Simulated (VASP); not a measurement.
# CaZn (P4mm) in VASP: further runs, part 2 of 2

VASP 6.6.1. Earlier steps stand in the parts before.

### Step 3. Single point, PBEsol (one atom moved)

File INCAR:

```
PREC     = Accurate       # precision mode
ENCUT    = 520            # plane-wave cutoff, eV
EDIFF    = 1E-6           # SCF threshold, eV
ISMEAR   = 0              # smearing method
SIGMA    = 0.1            # smearing width, eV
LREAL    = F              # projectors in reciprocal space
LASPH    = T              # aspherical terms in the spheres
NELM     = 80             # most SCF steps
ALGO     = Fast           # electronic algorithm
ISIF     = 2              # what is computed and relaxed
LWAVE    = F              # write WAVECAR
LCHARG   = F              # write CHGCAR
GGA      = PS             # functional
NBANDS   = 18             # bands
```

File KPOINTS:

```
regular mesh
0
Gamma
  10 10 10
```

File POSCAR:

```
CaZn
1.0
    3.6486837200      0.0000000000      0.0000000000
    0.0000000000      3.6486837200      0.0000000000
    0.0000000000      0.0000000000      3.6486837200
Ca Zn
1 1
Direct
    0.0000000000      0.0000000000      0.0411107159
    0.5000000000      0.5000000000      0.5000000000
```

Potentials or basis: VASP PAW PBE potentials, release 64 (Ca_sv, Zn).

The run is started by

```sh
cat potpaw_PBE.64/Ca_sv/POTCAR potpaw_PBE.64/Zn/POTCAR > POTCAR
mpirun -np 1 vasp_std > vasp.out
```

OUTCAR:

```text
PREC = Accurate
   ENCUT = 520
   EDIFF = 1E-6
   ISMEAR = 0
   LREAL = F
   LASPH = T
   NELM = 80
   ISIF = 2
   GGA = PS

 ion  position               nearest neighbor table
   1  0.000  0.000  0.041-   2 3.08   2 3.08   2 3.08   2 3.08
   2  0.500  0.500  0.500-   1 3.08   1 3.08   1 3.08   1 3.08

  LATTYP: Found a simple cubic cell.
 ALAT       =     3.6486837200

  Lattice vectors:

 A1 = (   3.6486837200,   0.0000000000,   0.0000000000)
 A2 = (   0.0000000000,   3.6486837200,   0.0000000000)
 A3 = (   0.0000000000,   0.0000000000,   3.6486837200)

Analysis of symmetry for initial positions (statically):
=====================================================================
 Subroutine PRICEL returns:
 Original cell was already a primitive cell.

 Routine SETGRP: Setting up the symmetry group for a
 simple cubic supercell.

 Subroutine GETGRP returns: Found  8 space group operations
 (whereof  8 operations were pure point group operations)
 out of a pool of 48 trial point group operations.

The static configuration has the point symmetry C_4v.

Analysis of symmetry for dynamics (positions and initial velocities):
=====================================================================
 Subroutine PRICEL returns:
 Original cell was already a primitive cell.

 Routine SETGRP: Setting up the symmetry group for a
 simple cubic supercell.

 Subroutine GETGRP returns: Found  8 space group operations
 (whereof  8 operations were pure point group operations)
 out of a pool of 48 trial point group operations.

The dynamic configuration has the point symmetry C_4v.

 Subroutine INISYM returns: Found  8 space group operations
 (whereof  8 operations are pure point group operations),
 and found     1 'primitive' translations

----------------------------------------------------------------------------------------

                                     Primitive cell

  volume of cell :      48.5745

  direct lattice vectors                    reciprocal lattice vectors
     3.648683720  0.000000000  0.000000000     0.274071440  0.000000000  0.000000000
     0.000000000  3.648683720  0.000000000     0.000000000  0.274071440  0.000000000
     0.000000000  0.000000000  3.648683720     0.000000000  0.000000000  0.274071440

  length of vectors
     3.648683720  3.648683720  3.648683720     0.274071440  0.274071440  0.274071440

  position of ions in fractional coordinates (direct lattice)
     0.000000000  0.000000000  0.041110716
     0.500000000  0.500000000  0.500000000

  ion indices of the primitive-cell ions
   primitive index   ion index
                 1           1
                 2           2

----------------------------------------------------------------------------------------

 KPOINTS: regular mesh

Automatic generation of k-mesh.
 Grid dimensions read from file:
 generate k-points for:   10   10   10

 Generating k-lattice:

  Cartesian coordinates                     Fractional coordinates (reciprocal lattice)
     0.027407144  0.000000000  0.000000000     0.100000000  0.000000000  0.000000000
     0.000000000  0.027407144  0.000000000     0.000000000  0.100000000  0.000000000
     0.000000000  0.000000000  0.027407144     0.000000000  0.000000000  0.100000000

  Length of vectors
     0.027407144  0.027407144  0.027407144

  Shift w.r.t. Gamma in fractional coordinates (k-lattice)
     0.000000000  0.000000000  0.000000000

 Subroutine IBZKPT returns following result:
 ===========================================

 Found    126 irreducible k-points:

 Following reciprocal coordinates:
            Coordinates               Weight
  0.000000  0.000000  0.000000      1.000000
  0.100000  0.000000  0.000000      4.000000
  0.000000  0.000000  0.100000      2.000000
  0.200000  0.000000  0.000000      4.000000
  0.000000  0.000000  0.200000      2.000000
  0.300000  0.000000  0.000000      4.000000
[... 16 lines left out ...]
  0.500000  0.100000  0.000000      4.000000
  0.000000  0.500000  0.100000      4.000000
 [... further k-points ...]
   k-points           NKPTS =    126   k-points in BZ     NKDIM =    126   number of bands    NBANDS=     18
   number of dos      NEDOS =    301   number of ions     NIONS =      2
   total plane-waves  NPLWV =  21952
   dimension x,y,z NGX =    28 NGY =   28 NGZ =   28
   dimension x,y,z NGXF=    56 NGYF=   56 NGZF=   56
   ions per type =               1   1
   NGX,Y,Z   is equivalent  to a cutoff of  12.76, 12.76, 12.76 a.u.
   NGXF,Y,Z  is equivalent  to a cutoff of  25.52, 25.52, 25.52 a.u.
 SYSTEM =  unknown system
   PREC   = accura    normal or accurate (medium, high low for compatibility)
   ISTART =      0    job   : 0-new  1-cont  2-samecut
   ICHARG =      2    charge: 1-file 2-atom 10-const
   ISPIN  =      1    spin polarized calculation?
   LNONCOLLINEAR =      F non collinear calculations
   LSORBIT =      F    spin-orbit coupling
   LASPH  =      T    aspherical Exc in radial PAW
   ENCUT  =  520.0 eV  38.22 Ry    6.18 a.u.   6.78  6.78  6.78*2*pi/ulx,y,z
   NELM   =     80;   NELMIN=  2; NELMDL= -5     # of ELM steps
   EDIFF  = 0.1E-05   stopping-criterion for ELM
   LREAL  =      F    real-space projection
   EDIFFG = 0.1E-04   stopping-criterion for IOM
   NSW    =      0    number of steps for IOM
   IBRION =     -1    ionic relax: 0-MD 1-quasi-New 2-CG
   NFREE  =      0    steps in history (QN), initial steepest desc. (CG)
   ISIF   =      2    stress and relaxation
   ISYM   =      2    0-nonsym 1-usesym 2-fastsym
   POTIM  = 0.5000    time-step for ionic-motion
   TEBEG  =    0.0;   TEEND  =   0.0 temperature during run
   PSTRESS=    0.0 pullay stress
   NELECT =      22.0000    total number of electrons
   NUPDOWN=      -1.0000    fix difference up-down
   EMIN   =  10.00;   EMAX   =-10.00  energy-range for DOS
   EFERMI =   0.00;   METHOD = LEGACY
   ISMEAR =     0;   SIGMA  =   0.10  broadening in eV -4-tet -1-fermi 0-gaus
   EFERMI_NEDOS =   21; number of points for ismear=-14 and -15
   IALGO  =     68    algorithm
   IMIX   =      4    mixing-type and parameters
     AMIX     =   0.40;   BMIX     =  1.00
     AMIX_MAG =   1.60;   BMIX_MAG =  1.00
  volume/ion in A,a.u.               =      24.29       163.90
  Fermi-wavevector in a.u.,A,eV,Ry     =   1.257225  2.375810 21.505552  1.580613
  Thomas-Fermi vector in A             =   2.390894
   LORBIT       =      0    0 simple, 1 ext, 2 COOP (PROOUT), +10 PAW based schemes
   GGA     = PS    functional components
   LHFCALC =     F    Hartree Fock is set to
   AEXX    =    0.0000 exact exchange contribution
   IVDW    =     0    specifies the selected vdW correction
   LEPSILON=     F    determine dielectric tensor
   LRPA    =     F    only Hartree local field effects (RPA)
 non-spin polarized calculation
 RMM-DIIS sequential band-by-band and
 Gauss-broadening in eV      SIGMA  =   0.10
  energy-cutoff  :      520.00
  volume of cell :       48.57
 maximum number of plane-waves:      1357
 NGX is ok and might be reduce to    28
   NGX = 13   NGY = 13   NGZ = 13

 number of electron      21.9999975 magnetization

 Free energy of the ion-electron system (eV)
  ---------------------------------------------------
  ext. energy  EPLUGINS =         0.00000000
  ---------------------------------------------------
  free energy    TOTEN  =        -4.11941747 eV

  energy without entropy =       -4.11322628  energy(sigma->0) =       -4.11632187

 E-fermi :   2.3812     XC(G=0):  -9.6198

 val. band max:        2.3748859919   @ k =   0.3000   0.2000   0.2000
 cond. band min:       2.4372593245   @ k =   0.1000   0.5000   0.4000
 fundamental gap:      0.0623733326
 Fermi energy:         2.3811857763

 k-point     1 :       0.0000    0.0000    0.0000
  band No.  band energies     occupation
      1     -38.3830      2.00000
      2     -19.4207      2.00000
      3     -19.4203      2.00000
      4     -19.4203      2.00000
      5      -4.5939      2.00000
      6      -4.5888      2.00000
[... 10 lines left out ...]
     17       7.2770      0.00000
     18       7.2770      0.00000

 k-point     2 :       0.1000    0.0000    0.0000
  band No.  band energies     occupation
      1     -38.3817      2.00000
      2     -19.4373      2.00000
      3     -19.4192      2.00000
      4     -19.4188      2.00000
      5      -4.5876      2.00000
      6      -4.5789      2.00000
[... 10 lines left out ...]
     17       7.9345      0.00000
     18       7.9682      0.00000
[... 442 lines left out ...]
 k-point    24 :       0.0000    0.5000    0.1000
  band No.  band energies     occupation
      1     -38.3690      2.00000
      2     -19.5923      2.00000
      3     -19.4212      2.00000
      4     -19.4037      2.00000
      5      -4.5506      2.00000
      6      -4.4896      2.00000
[... 10 lines left out ...]
     17      10.0416      0.00000
     18      11.1307      0.00000

 [... further k-points ...]
[... 5 lines left out ...]
  --------------------------------------------------------------------------------------
  -------------------------------------------------------------------------------------
  Total       -0.1776200     -0.1776200     -0.2489801      0.0000000      0.0000000      0.0000000
  in kB       -5.8586004     -5.8586004     -8.2123324      0.0000000      0.0000000      0.0000000
  external PRESSURE =      -6.6431778 kB  Pullay stress =       0.0000000 kB

 VOLUME and BASIS-vectors are now :
 -----------------------------------------------------------------------------
  energy-cutoff  :      520.00
  volume of cell :       48.57
      direct lattice vectors                 reciprocal lattice vectors
     3.648683720  0.000000000  0.000000000     0.274071440  0.000000000  0.000000000
     0.000000000  3.648683720  0.000000000     0.000000000  0.274071440  0.000000000
     0.000000000  0.000000000  3.648683720     0.000000000  0.000000000  0.274071440

 POSITION                                       TOTAL-FORCE (eV/Angst)
 -----------------------------------------------------------------------------------
      0.00000      0.00000      0.15000         0.000000      0.000000     -0.343982
      1.82434      1.82434      1.82434        -0.000000      0.000000      0.343982
 -----------------------------------------------------------------------------------
    total drift:                                0.000000      0.000000      0.001622

  FREE ENERGIE OF THE ION-ELECTRON SYSTEM (eV)
  ---------------------------------------------------
  free  energy   TOTEN  =        -4.1194174650 eV

  energy  without entropy=       -4.1132262813  energy(sigma->0) =       -4.11632187
```

It took 1.8 min on 1 thread of Intel Xeon Platinum 8259CL at 2.50GHz (Skylake/Cascade Lake), shared host; peak memory 0.24 GiB.

What came out:

```
Free energy            : -4.1194 eV
Pressure               : -0.7 GPa
Largest force          : 0.344 eV/Å
Band gap on the k mesh : zero (bands 11 and 12 overlap by 2.10 eV)
```

Forces on the atoms (eV/Å):
```
Ca   0.000  0.000 -0.344
Zn   0.000  0.000  0.344
```

Stress tensor (GPa, compression positive):
```
-0.59  0.00  0.00
 0.00 -0.59  0.00
 0.00  0.00 -0.82
```

Caveat: the cell differs from its parent crystal (one atom moved); the PAW data sets were made with another functional, which shifts forces and pressure a little.

### Step 4. Single point, PBEsol

File INCAR:

```
PREC = Accurate ; ENCUT = 520
EDIFF = 1E-7 ; ISMEAR = 0
SIGMA = 0.1 ; LREAL = False
LASPH = True ; NELM = 60
ALGO = Fast ; ISIF = 2
LWAVE = False ; LCHARG = False
GGA = PS ; NBANDS = 18
```

File KPOINTS:

```
Automatic mesh
0
Gamma
  10 10 10
  0.5 0.5 0.5
```

POSCAR is that of step 3.

Potentials or basis: VASP PAW PBE potentials, release 64 (Ca_sv, Zn).

The run is started by

```sh
cat potpaw_PBE.64/Ca_sv/POTCAR potpaw_PBE.64/Zn/POTCAR > POTCAR
mpirun -np 1 vasp_std > vasp.out
```

OUTCAR:

```text
PREC = Accurate
   ENCUT = 520
   EDIFF = 1E-7
   ISMEAR = 0
   LREAL = False
   LASPH = True
   NELM = 60
   ISIF = 2
   GGA = PS

 ion  position               nearest neighbor table
   1  0.000  0.000  0.041-   2 3.08   2 3.08   2 3.08   2 3.08
   2  0.500  0.500  0.500-   1 3.08   1 3.08   1 3.08   1 3.08

  LATTYP: Found a simple cubic cell.
 ALAT       =     3.6486837200

  Lattice vectors:

 A1 = (   3.6486837200,   0.0000000000,   0.0000000000)
 A2 = (   0.0000000000,   3.6486837200,   0.0000000000)
 A3 = (   0.0000000000,   0.0000000000,   3.6486837200)

Analysis of symmetry for initial positions (statically):
=====================================================================
 Subroutine PRICEL returns:
 Original cell was already a primitive cell.

 Routine SETGRP: Setting up the symmetry group for a
 simple cubic supercell.

 Subroutine GETGRP returns: Found  8 space group operations
 (whereof  8 operations were pure point group operations)
 out of a pool of 48 trial point group operations.

The static configuration has the point symmetry C_4v.

Analysis of symmetry for dynamics (positions and initial velocities):
=====================================================================
 Subroutine PRICEL returns:
 Original cell was already a primitive cell.

 Routine SETGRP: Setting up the symmetry group for a
 simple cubic supercell.

 Subroutine GETGRP returns: Found  8 space group operations
 (whereof  8 operations were pure point group operations)
 out of a pool of 48 trial point group operations.

The dynamic configuration has the point symmetry C_4v.

 Subroutine INISYM returns: Found  8 space group operations
 (whereof  8 operations are pure point group operations),
 and found     1 'primitive' translations

----------------------------------------------------------------------------------------

[... 105 lines left out ...]
   EMIN   =  10.00;   EMAX   =-10.00  energy-range for DOS
   EFERMI =   0.00;   METHOD = LEGACY
   ISMEAR =     0;   SIGMA  =   0.10  broadening in eV -4-tet -1-fermi 0-gaus
   EFERMI_NEDOS =   21; number of points for ismear=-14 and -15
   IALGO  =     68    algorithm
   IMIX   =      4    mixing-type and parameters
     AMIX     =   0.40;   BMIX     =  1.00
     AMIX_MAG =   1.60;   BMIX_MAG =  1.00
  volume/ion in A,a.u.               =      24.29       163.90
  Fermi-wavevector in a.u.,A,eV,Ry     =   1.257225  2.375810 21.505552  1.580613
  Thomas-Fermi vector in A             =   2.390894
   LORBIT       =      0    0 simple, 1 ext, 2 COOP (PROOUT), +10 PAW based schemes
   GGA     = PS    functional components
   LHFCALC =     F    Hartree Fock is set to
   AEXX    =    0.0000 exact exchange contribution
   IVDW    =     0    specifies the selected vdW correction
   LEPSILON=     F    determine dielectric tensor
   LRPA    =     F    only Hartree local field effects (RPA)
 non-spin polarized calculation
 RMM-DIIS sequential band-by-band and
 Gauss-broadening in eV      SIGMA  =   0.10
  energy-cutoff  :      520.00
  volume of cell :       48.57
 maximum number of plane-waves:      1334
 NGX is ok and might be reduce to    28
   NGX = 13   NGY = 13   NGZ = 13

 number of electron      21.9999975 magnetization

 Free energy of the ion-electron system (eV)
  ---------------------------------------------------
  ext. energy  EPLUGINS =         0.00000000
  ---------------------------------------------------
  free energy    TOTEN  =        -4.10607780 eV

  energy without entropy =       -4.09698815  energy(sigma->0) =       -4.10153297

 E-fermi :   2.4604     XC(G=0):  -9.6194

 val. band max:        2.4437122008   @ k =   0.3500   0.3500   0.1500
 cond. band min:       2.4737197081   @ k =   0.3500   0.3500   0.0500
 fundamental gap:      0.0300075073
 Fermi energy:         2.4604269884

 k-point     1 :       0.0500    0.0500    0.0500
  band No.  band energies     occupation
      1     -38.3755      2.00000
      2     -19.4190      2.00000
      3     -19.4177      2.00000
      4     -19.4176      2.00000
      5      -4.5920      2.00000
      6      -4.5869      2.00000
[... 481 lines left out ...]
      5      -4.5421      2.00000
      6      -4.5301      2.00000
[... 10 lines left out ...]
     17       8.3601      0.00000
     18      10.4550      0.00000

 [... further k-points ...]
[... 5 lines left out ...]
  --------------------------------------------------------------------------------------
  -------------------------------------------------------------------------------------
  Total       -0.2179206     -0.2179206     -0.2751563      0.0000000      0.0000000      0.0000000
  in kB       -7.1878696     -7.1878696     -9.0757272      0.0000000      0.0000000      0.0000000
  external PRESSURE =      -7.8171555 kB  Pullay stress =       0.0000000 kB

 VOLUME and BASIS-vectors are now :
 -----------------------------------------------------------------------------
  energy-cutoff  :      520.00
  volume of cell :       48.57
      direct lattice vectors                 reciprocal lattice vectors
     3.648683720  0.000000000  0.000000000     0.274071440  0.000000000  0.000000000
     0.000000000  3.648683720  0.000000000     0.000000000  0.274071440  0.000000000
     0.000000000  0.000000000  3.648683720     0.000000000  0.000000000  0.274071440

 POSITION                                       TOTAL-FORCE (eV/Angst)
 -----------------------------------------------------------------------------------
      0.00000      0.00000      0.15000        -0.000000      0.000000     -0.341204
      1.82434      1.82434      1.82434         0.000000     -0.000000      0.341204
 -----------------------------------------------------------------------------------
    total drift:                                0.000000      0.000000      0.000895

  FREE ENERGIE OF THE ION-ELECTRON SYSTEM (eV)
  ---------------------------------------------------
  free  energy   TOTEN  =        -4.1060778001 eV

  energy  without entropy=       -4.0969881472  energy(sigma->0) =       -4.10153297
```

OSZICAR:

```text
N       E                     dE             d eps       ncg     rms          rms(c)
DAV:   1     0.136344237306E+03    0.13634E+03   -0.10761E+04  2700   0.140E+03
DAV:   2     0.147429423640E+01   -0.13487E+03   -0.13198E+03  2802   0.312E+02
DAV:   3    -0.413456682771E+01   -0.56089E+01   -0.55642E+01  3538   0.681E+01
[... 11 lines left out ...]
RMM:  15    -0.410607665729E+01   -0.11673E-05   -0.86539E-06  4404   0.126E-02    0.103E-03
RMM:  16    -0.410607719808E+01   -0.54078E-06   -0.41223E-06  4139   0.868E-03    0.159E-03
RMM:  17    -0.410607755019E+01   -0.35211E-06   -0.21911E-06  3845   0.632E-03    0.102E-03
RMM:  18    -0.410607770040E+01   -0.15021E-06   -0.12260E-06  3559   0.486E-03    0.128E-03
RMM:  19    -0.410607780006E+01   -0.99663E-07   -0.75897E-07  3337   0.387E-03
   1 F= -.41060778E+01 E0= -.41015330E+01  d E =-.908965E-02
```

It took 85 s on 1 thread of Intel Xeon Platinum 8259CL at 2.50GHz (Skylake/Cascade Lake), shared host; peak memory 0.2 GiB.

Results:

- Free energy: -4.1061 eV
- Pressure: -0.8 GPa
- Largest force: 0.341 eV/Å
- Band gap on the k mesh: zero (bands 11 and 12 overlap by 1.99 eV)

Forces in eV/Å, atoms in the order of the input:
```
Ca   0.000  0.000 -0.341
Zn   0.000  0.000  0.341
```

Stress tensor (GPa, compression positive):
```
-0.72  0.00  0.00
 0.00 -0.72  0.00
 0.00  0.00 -0.91
```

Caveat: the PAW data sets were made with another functional, which shifts forces and pressure a little.

### Step 5. The runs side by side

| cell | k mesh | further INCAR settings | gap on the mesh (eV) | pressure (GPa) | largest force (eV/Å) |
| --- | --- | --- | --- | --- | --- |
| as given, atomic positions A | 10 × 10 × 10 | ALGO = Fast; EDIFF = 1e-06; NBANDS = 18 | none | -0.4 | 0.52 |
| as given, atomic positions B | 10 × 10 × 10 | ALGO = Fast; EDIFF = 1e-06; NBANDS = 18 | none | -0.7 | 0.34 |
| as given, atomic positions B | 10 × 10 × 10, shifted | ALGO = Fast; EDIFF = 1e-07; NBANDS = 18 | none | -0.8 | 0.34 |

Alike in all rows: task single point; level PBEsol; potentials or basis VASP PAW PBE potentials, release 64 (Ca_sv, Zn); no spin polarisation; cutoff (eV) 520; smearing gaussian 0.1 eV.

Caveats: the PAW data sets were made with another functional, which shifts forces and pressure a little.

Total energies depend on the potentials used, so only differences within one code and one set of settings carry meaning.

The gap in the log of VASP goes by the Fermi energy; the results here count the filled bands.